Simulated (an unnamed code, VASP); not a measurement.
# Sn: VASP beside the unnamed code, part 2 of 2

One calculation is typed for both programs; each brings its own data sets. How far apart do they land? The cell is taken from a series of runs on this material, whose earlier steps may have relaxed, scaled, displaced or heated it; both programs get it as it stands.

VASP 6.6.1 and the unnamed code.

So far: The starting structure; VASP: zone-centre phonons, LDA.

## 2. VASP: zone-centre phonons, LDA (continued)

Level of this step: LDA; plane waves and PAW (Sn_d) (VASP).

Numbers of over 12 decimals in the logs are rounded to 6 here.

Parts of OUTCAR (step 2):

```text
ion  position               nearest neighbor table
   1  0.500  0.500  0.500-   2 2.73   2 2.73   2 2.73   2 2.73
   2  0.750  0.750  0.750-   1 2.73   1 2.73   1 2.73   1 2.73

  LATTYP: Found a trigonal (rhomboedric) cell.
 ALAT       =     4.4503167066
 COS(alpha) =     0.4996765556

 Subroutine GETGRP returns: Found 12 space group operations
 (whereof  6 operations were pure point group operations)

The static configuration has the point symmetry C_3v.
 The point group associated with its full space group is D_3d.

   k-points           NKPTS =   1728   k-points in BZ     NKDIM =   1728   number of bands    NBANDS=     20

   dimension x,y,z NGX =    32 NGY =   32 NGZ =   32
   dimension x,y,z NGXF=    64 NGYF=   64 NGZF=   64

   ENCUT  =  500.0 eV  36.75 Ry    6.06 a.u.   8.11  8.11  8.11*2*pi/ulx,y,z

   NELECT =      28.0000    total number of electrons

 k-points in reciprocal lattice and weights: Points of the shifted mesh
   0.04166667  0.04166667  0.04166667       0.001
   0.04166667  0.04166667  0.12500000       0.001
   0.04166667  0.04166667  0.20833333       0.001
   0.04166667  0.04166667  0.29166667       0.001
   0.04166667  0.04166667  0.37500000       0.001
   0.04166667  0.04166667  0.45833333       0.001
   0.04166667  0.04166667  0.54166667       0.001
   0.04166667  0.04166667  0.62500000       0.001
   0.04166667  0.04166667  0.70833333       0.001
[...]
0.95833333  0.95833333  0.87500000       0.001
   0.95833333  0.95833333  0.95833333       0.001

 average (electrostatic) potential at core
       1-100.5140       2-100.5140

  Total        1.8017440      1.8017440      1.8017440     -0.0002992     -0.0002992     -0.0002992
  in kB       46.2951293     46.2951293     46.2951293     -0.0076876     -0.0076876     -0.0076876
  external PRESSURE =      46.2951293 kB  Pullay stress =       0.0000000 kB

  energy-cutoff  :      500.00
  volume of cell :       62.35
      direct lattice vectors                 reciprocal lattice vectors
    -0.001017748  3.146849039  3.146849039    -0.158812036  0.158863415  0.158863415
     3.146849039 -0.001017748  3.146849039     0.158863415 -0.158812036  0.158863415
     3.146849039  3.146849039 -0.001017748     0.158863415  0.158863415 -0.158812036

 POSITION                                       TOTAL-FORCE (eV/Angst)
 -----------------------------------------------------------------------------------
      3.14595      3.14595      3.14595         0.000854      0.000854      0.000854
      4.71990      4.71990      4.71990        -0.000854     -0.000854     -0.000854
 -----------------------------------------------------------------------------------
    total drift:                               -0.000000     -0.000000      0.000000

 Eigenvectors and eigenvalues of the dynamical matrix
 ----------------------------------------------------

   1 f  =    6.389534 THz    40.146627 2PiTHz  213.131917 cm-1    26.424978 meV
             X         Y         Z           dx          dy          dz
      3.145952  3.145952  3.145952     0.408248    0.408248    0.408248
      4.719899  4.719899  4.719899    -0.408248   -0.408248   -0.408248

   2 f  =    6.382779 THz    40.104181 2PiTHz  212.906578 cm-1    26.397039 meV
             X         Y         Z           dx          dy          dz
      3.145952  3.145952  3.145952     0.500000   -0.500000    0.000000
      4.719899  4.719899  4.719899    -0.500000    0.500000   -0.000000

   3 f  =    6.382779 THz    40.104181 2PiTHz  212.906578 cm-1    26.397039 meV
             X         Y         Z           dx          dy          dz
      3.145952  3.145952  3.145952     0.288675    0.288675   -0.577350
      4.719899  4.719899  4.719899    -0.288675   -0.288675    0.577350

   4 f  =    0.000000 THz     0.000000 2PiTHz    0.000002 cm-1     0.000000 meV
             X         Y         Z           dx          dy          dz
      3.145952  3.145952  3.145952     0.694507    0.131438    0.019600
      4.719899  4.719899  4.719899     0.694507    0.131438    0.019600

   5 f/i=    0.000000 THz     0.000001 2PiTHz    0.000003 cm-1     0.000000 meV
             X         Y         Z           dx          dy          dz
      3.145952  3.145952  3.145952    -0.132531    0.677374    0.153623
      4.719899  4.719899  4.719899    -0.132531    0.677374    0.153623

   6 f/i=    0.000000 THz     0.000001 2PiTHz    0.000006 cm-1     0.000001 meV
             X         Y         Z           dx          dy          dz
      3.145952  3.145952  3.145952    -0.009780    0.154560   -0.689939
      4.719899  4.719899  4.719899    -0.009780    0.154560   -0.689939

 ELASTIC MODULI CONTR FROM IONIC RELAXATION (kBar)
 Direction    XX          YY          ZZ          XY          YZ          ZX
 --------------------------------------------------------------------------------
 XX          -0.0047     -0.0029     -0.0029      0.4505      1.2046      0.3242
 YY          -0.0029     -0.0047     -0.0029      0.3242      0.4505      1.2046
 ZZ          -0.0029     -0.0029     -0.0047      1.2046      0.3242      0.4505
 XY           0.4505      0.3242      1.2046   -378.0018      1.9413      1.9413
 YZ           1.2046      0.4505      0.3242      1.9413   -378.0018      1.9413
 ZX           0.3242      1.2046      0.4505      1.9413      1.9413   -378.0018
 --------------------------------------------------------------------------------
```

The gap is read on the k-mesh alone, so it is an upper bound where the band edges lie off the mesh. Energies printed during the response cycles are not total energies of the cell.

## 3. The unnamed code: zone-centre phonons, LDA

The unnamed code runs on its PAW soft_1 files.

The same cell, functional (in two slightly different forms), mesh and smearing now go to the unnamed code, which takes its cutoff from its data sets.

File input.yaml:

```yaml
crystal:
  lattice:
    - [-0.0010177484, 3.1468490394, 3.1468490394]
    - [3.1468490394, -0.0010177484, 3.1468490394]
    - [3.1468490394, 3.1468490394, -0.0010177484]
  atoms:
    - { symbol: Sn, position: [0.4999382365, 0.4999382365, 0.4999382365] }
    - { symbol: Sn, position: [0.7500617635, 0.7500617635, 0.7500617635] }
kpoints:
  mp_grid: { grid: [12, 12, 12], shift: [0.5, 0.5, 0.5] }
hamiltonian:
  xc: lda
  pseudopotentials: { kind: paw, paw: { folder: soft_1 }, xc_functional: pbe }
scf:
  occupations: { method: gaussian, width: 0.015 }
output:
  eigenvalues: true
phonons:
  method: dfpt
```

Started as:

```sh
$ dft run input.yaml --threads 4 --pin off --max-ram 10240MiB --backend cpu --events-out ev --progress --plain --runs-dir out
```

What it wrote:

```text
Engine: dft, aarch64-unknown-linux-gnu
Pseudopotentials: kind: paw
Pseudopotential: Sn, paw, valence charge 14, recommended cutoff 420 eV (normal), soft_1/Sn.paw
Functional definition: SPW92
  exchange = slater_x
  correlation = pw_c
Crystal: 2 atoms, lattice volume = 62.355 Å³
Basis set: ecut = 420 eV, 1243 PW (Γ), exchange–correlation on 64×64×64 points (8 copies of the dense FFT grid, shifted against one another)
Bands: 18, of which v1, the nominal top of the filled ones, is band 14 counted from 1 (13 counted from 0)
Symmetry: 12 space group operations
k-points: 468 of 1728 (irreducible under 2 space group operations, time reversal used)
Non-local potential: Sn, projectors of the file, l = 0: 2, l = 1: 2, l = 2: 2, l = 3: 1
PAW form: soft (Blöchl's): semilocal exchange-correlation on the pseudo side does not see the compensation charge
PAW frozen core: Sn, regenerated for the run's functional, and the local potential with it (the file was generated under x = pbe(κ = 0.804, μ = 0.219515), c = pbe(β = 0.066725))
PAW one-centre angular grid: Sn, 590 points (default); XC on 64 Gauss nodes
Initial density: superposition of atomic densities (chi_scale 0.1, normalization cell)
Initial wavefunctions: pseudopotential atomic-orbital guess
Functional: x = slater, c = lda
SCF iter   1: F=—  HF=-11759.226913 eV  |F-HF|=—  |Δ(HF+E_count)|=         —  Δρ=2.55e-2  dr2=4.37e-1  ethr=3.10e-3  ⟨swp⟩=6.0  Hψ=45869  notcnv=0
preconditioner: auto → none  [insulator: Δε(μ)=0.172 eV  Ē_g=20.307 eV  σ=0.015 eV  W_gap=1.00  n_scr=14 (ndim 8)  ℏωp=24.9 eV  f_vac=0.000  D(μ)=0.00/eV (n_scr^D=0)  ε∞_Penn≈2.5]
SCF iter   2: F=—  HF=-11759.094608 eV  |F-HF|=—  |Δ(HF+E_count)|=   1.32e-1  Δρ=1.06e-2  dr2=6.99e-2  ethr=1.56e-3  ⟨swp⟩=2.0  Hψ=14029  notcnv=0
SCF iter   3: F=—  HF=-11759.078032 eV  |F-HF|=—  |Δ(HF+E_count)|=   1.66e-2  Δρ=1.14e-3  dr2=5.04e-4  ethr=2.50e-4  ⟨swp⟩=2.0  Hψ=12175  notcnv=0
SCF iter   4: F=—  HF=-11759.078215 eV  |F-HF|=—  |Δ(HF+E_count)|=   1.83e-4  Δρ=5.06e-4  dr2=6.24e-5  ethr=1.80e-6  ⟨swp⟩=2.0  Hψ=16738  notcnv=0
SCF iter   5: F=—  HF=-11759.078204 eV  |F-HF|=—  |Δ(HF+E_count)|=   1.10e-5  Δρ=1.06e-4  dr2=2.74e-6  ethr=2.23e-7  ⟨swp⟩=2.0  Hψ=13133  notcnv=0
SCF iter   6: F=—  HF=-11759.078204 eV  |F-HF|=—  |Δ(HF+E_count)|=   1.34e-7  Δρ=1.76e-5  dr2=1.04e-7  ethr=9.77e-9  ⟨swp⟩=2.3  Hψ=10251  notcnv=0
SCF iter   7: F=—  HF=-11759.078204 eV  |F-HF|=—  |Δ(HF+E_count)|=  1.69e-10  Δρ=1.79e-6  dr2=1.68e-9  ethr=3.73e-10  ⟨swp⟩=1.1  Hψ=8475  notcnv=0
SCF iter   8: F=—  HF=-11759.078204 eV  |F-HF|=—  |Δ(HF+E_count)|=  1.51e-10  Δρ=4.55e-7  dr2=6.55e-11  ethr=5.99e-12  ⟨swp⟩=2.0  Hψ=14976  notcnv=0
SCF iter   9: F=-11759.078204 eV  HF=-11759.078204 eV  |F-HF|=1.27e-11  |Δ(HF+E_count)|=  9.09e-12  Δρ=3.99e-8  dr2=6.07e-13  ethr=1.00e-12  ⟨swp⟩=6.3  Hψ=38488  notcnv=0
SCF 1 converged in 9 iterations: F = -11759.078204 eV  dr2 = 6.07e-13
  greatest PAW one-centre occupation: 0.991 electrons in one spin orbital (limit 2), on the Sn atom at site 1 (counted from 0), in its partial waves of l = 2
DFPT response loops at Γ: preconditioner auto → Kerker (q_TF=auto, 2.387 Å⁻¹) (partly filled bands, converged f_vac=0.060); β = 1.00, the filter's whole step (`scf.mixing.beta` (0.50) is not read by the response loops under this deck's `scf.mixing.preconditioner`; to damp them name `kerker` or `kerker_dos`, under which they read `scf.mixing.beta`, and type it under 1.00, their step now; both keys bind the ground state too); Broyden in place of MSR1
SCF converged after 9 iterations
Free energy (F): -11759.078204 eV
Harris-Foulkes:  -11759.078204 eV  (|F-HF|=1.27e-11)
Internal energy: -11759.078195 eV  (E = F + TS)
E sigma→0 (E₀):  -11759.078199 eV
Entropy (-TS):   -0.000010 eV (-0.005 meV/atom)
Fermi energy:    8.835774 eV
--- Per-component energies (eV) ---
  E_band       = -225.873085
  E_kinetic    = 341.814171
  E_local      = -2515.378557  (includes V_loc(G=0)·N_el)
  E_nonlocal   = 299.508780
  E_hartree    = 1232.402000
  E_xc         = -251.236204
  E_vxc        = -163.909943  (∫ρ·V_xc dr)
  E_paw        = -8451.786511  (= ΣΔE_a)
  E_vpaw       = -652.712124  (= ΣTr[D̂ρ^β])
  E_aug_tail   = 0.000556  (compensation charges beyond the density's cutoff)
  E_ewald      = -2415.252210
  E_core_change = 0.849782  (= ΣΔE_core)
  E_smearing   = -0.000010  (= −TS)
  E_closure    = -0.000000  (closes the sum)
  Σ components = -11759.078204   (vs F -11759.078204, Δ=0.00e0)
--- Band table (eV; the first three rows and the last of 468) ---
  k-point 0: bands = [... 10 lower, -2.5186, 8.0630, 8.8186, 8.8186, 9.2409, 10.9907, 10.9907, 11.0174]
  k-point 1: bands = [... 10 lower, -2.4202, 7.0414, 8.3643, 8.7421, 9.6933, 11.0937, 11.1894, 11.6683]
  k-point 2: bands = [... 10 lower, -2.1777, 5.6728, 7.9486, 8.4295, 9.6288, 11.4709, 11.7161, 12.6268]
  k-point 467: bands = [... 10 lower, -0.7123, 2.0578, 7.2975, 7.4703, 9.0741, 11.9718, 12.1152, 14.3498]
--- Phonons (Γ-DFPT): 1 representative perturbation + reference, on 468 of 1728 k-points (Σ response iterations 3) ---
  k mesh reduced under 2 symmetry operations, with k and −k counted as one. Each operation leaves every solved perturbation unchanged. A smaller set is not used because it would not reduce the number of displacements times k-points to solve
  ASR residual: 1.791e-5 → 0.000e0 eV/Å²; symmetrization residual: 1.823e-12 eV/Å²
  ASR residual per site (eV/Å²): 1.79e-5 1.79e-5
  Γ frequencies (cm⁻¹): 0.00 0.00 0.00 208.26 208.26 212.09
  non-analytic LO–TO correction: not included (Born effective charges unavailable; polar crystals: no LO–TO splitting at Γ)
```

The job ended after 23 s (4 threads of Arm Neoverse V1, shared host; peak memory 1.6 GiB).

## 4. Comparison

Known differences besides the potentials themselves: the cutoff is 420 eV in the unnamed code and 500 eV in VASP; VASP's log shows a relativistic correction to its local exchange, the unnamed code's none. Total energies have different zeros and are not compared.

Compared:

```tsv
quantity	unnamed code	VASP	difference
optical mode 1 to 2 (cm⁻¹)	208.3	212.9	-2.18 %
optical mode 3 (cm⁻¹)	212.1	213.1	-0.49 %
```

Modes are paired by rising frequency, not by their patterns, so a pair may set unlike modes beside each other; they are those without the splitting of longitudinal modes.

## 5. Outcome

```
r.m.s. difference of the optical zone-centre modes, each program's sorted by frequency (zone-centre phonons, LDA) : 3.8 cm⁻¹
difference in optical mode 1 to 2 (zone-centre phonons, LDA)                                                      : -2.2 %
```

What this shows: The r.m.s. difference of the optical zone-centre modes, each program's sorted by frequency is 3.8 cm⁻¹ (zone-centre phonons, LDA). Among the rows given in per cent, the largest difference of the zone-centre phonons, LDA pair is in optical mode 1 to 2, -2.2 %. Such differences can come from data sets, numerical settings and the points named under the comparisons, not from the functional's error against experiment.

[Lines on the potential files, build, host, timing and source positions are cut from VASP's logs without a mark.]

[Logs are printed without paths, hosts, clocks, repeated set-up lines and the standing remarks that a program may print on its own settings, such as how far it seeks lower states.]

[Hosts, paths, dates, database ids (printed as entryN), source tags and the programs' standing remarks are cut or masked in the printed files.]

[VASP runs that did not converge can be left out without a line of their own.]
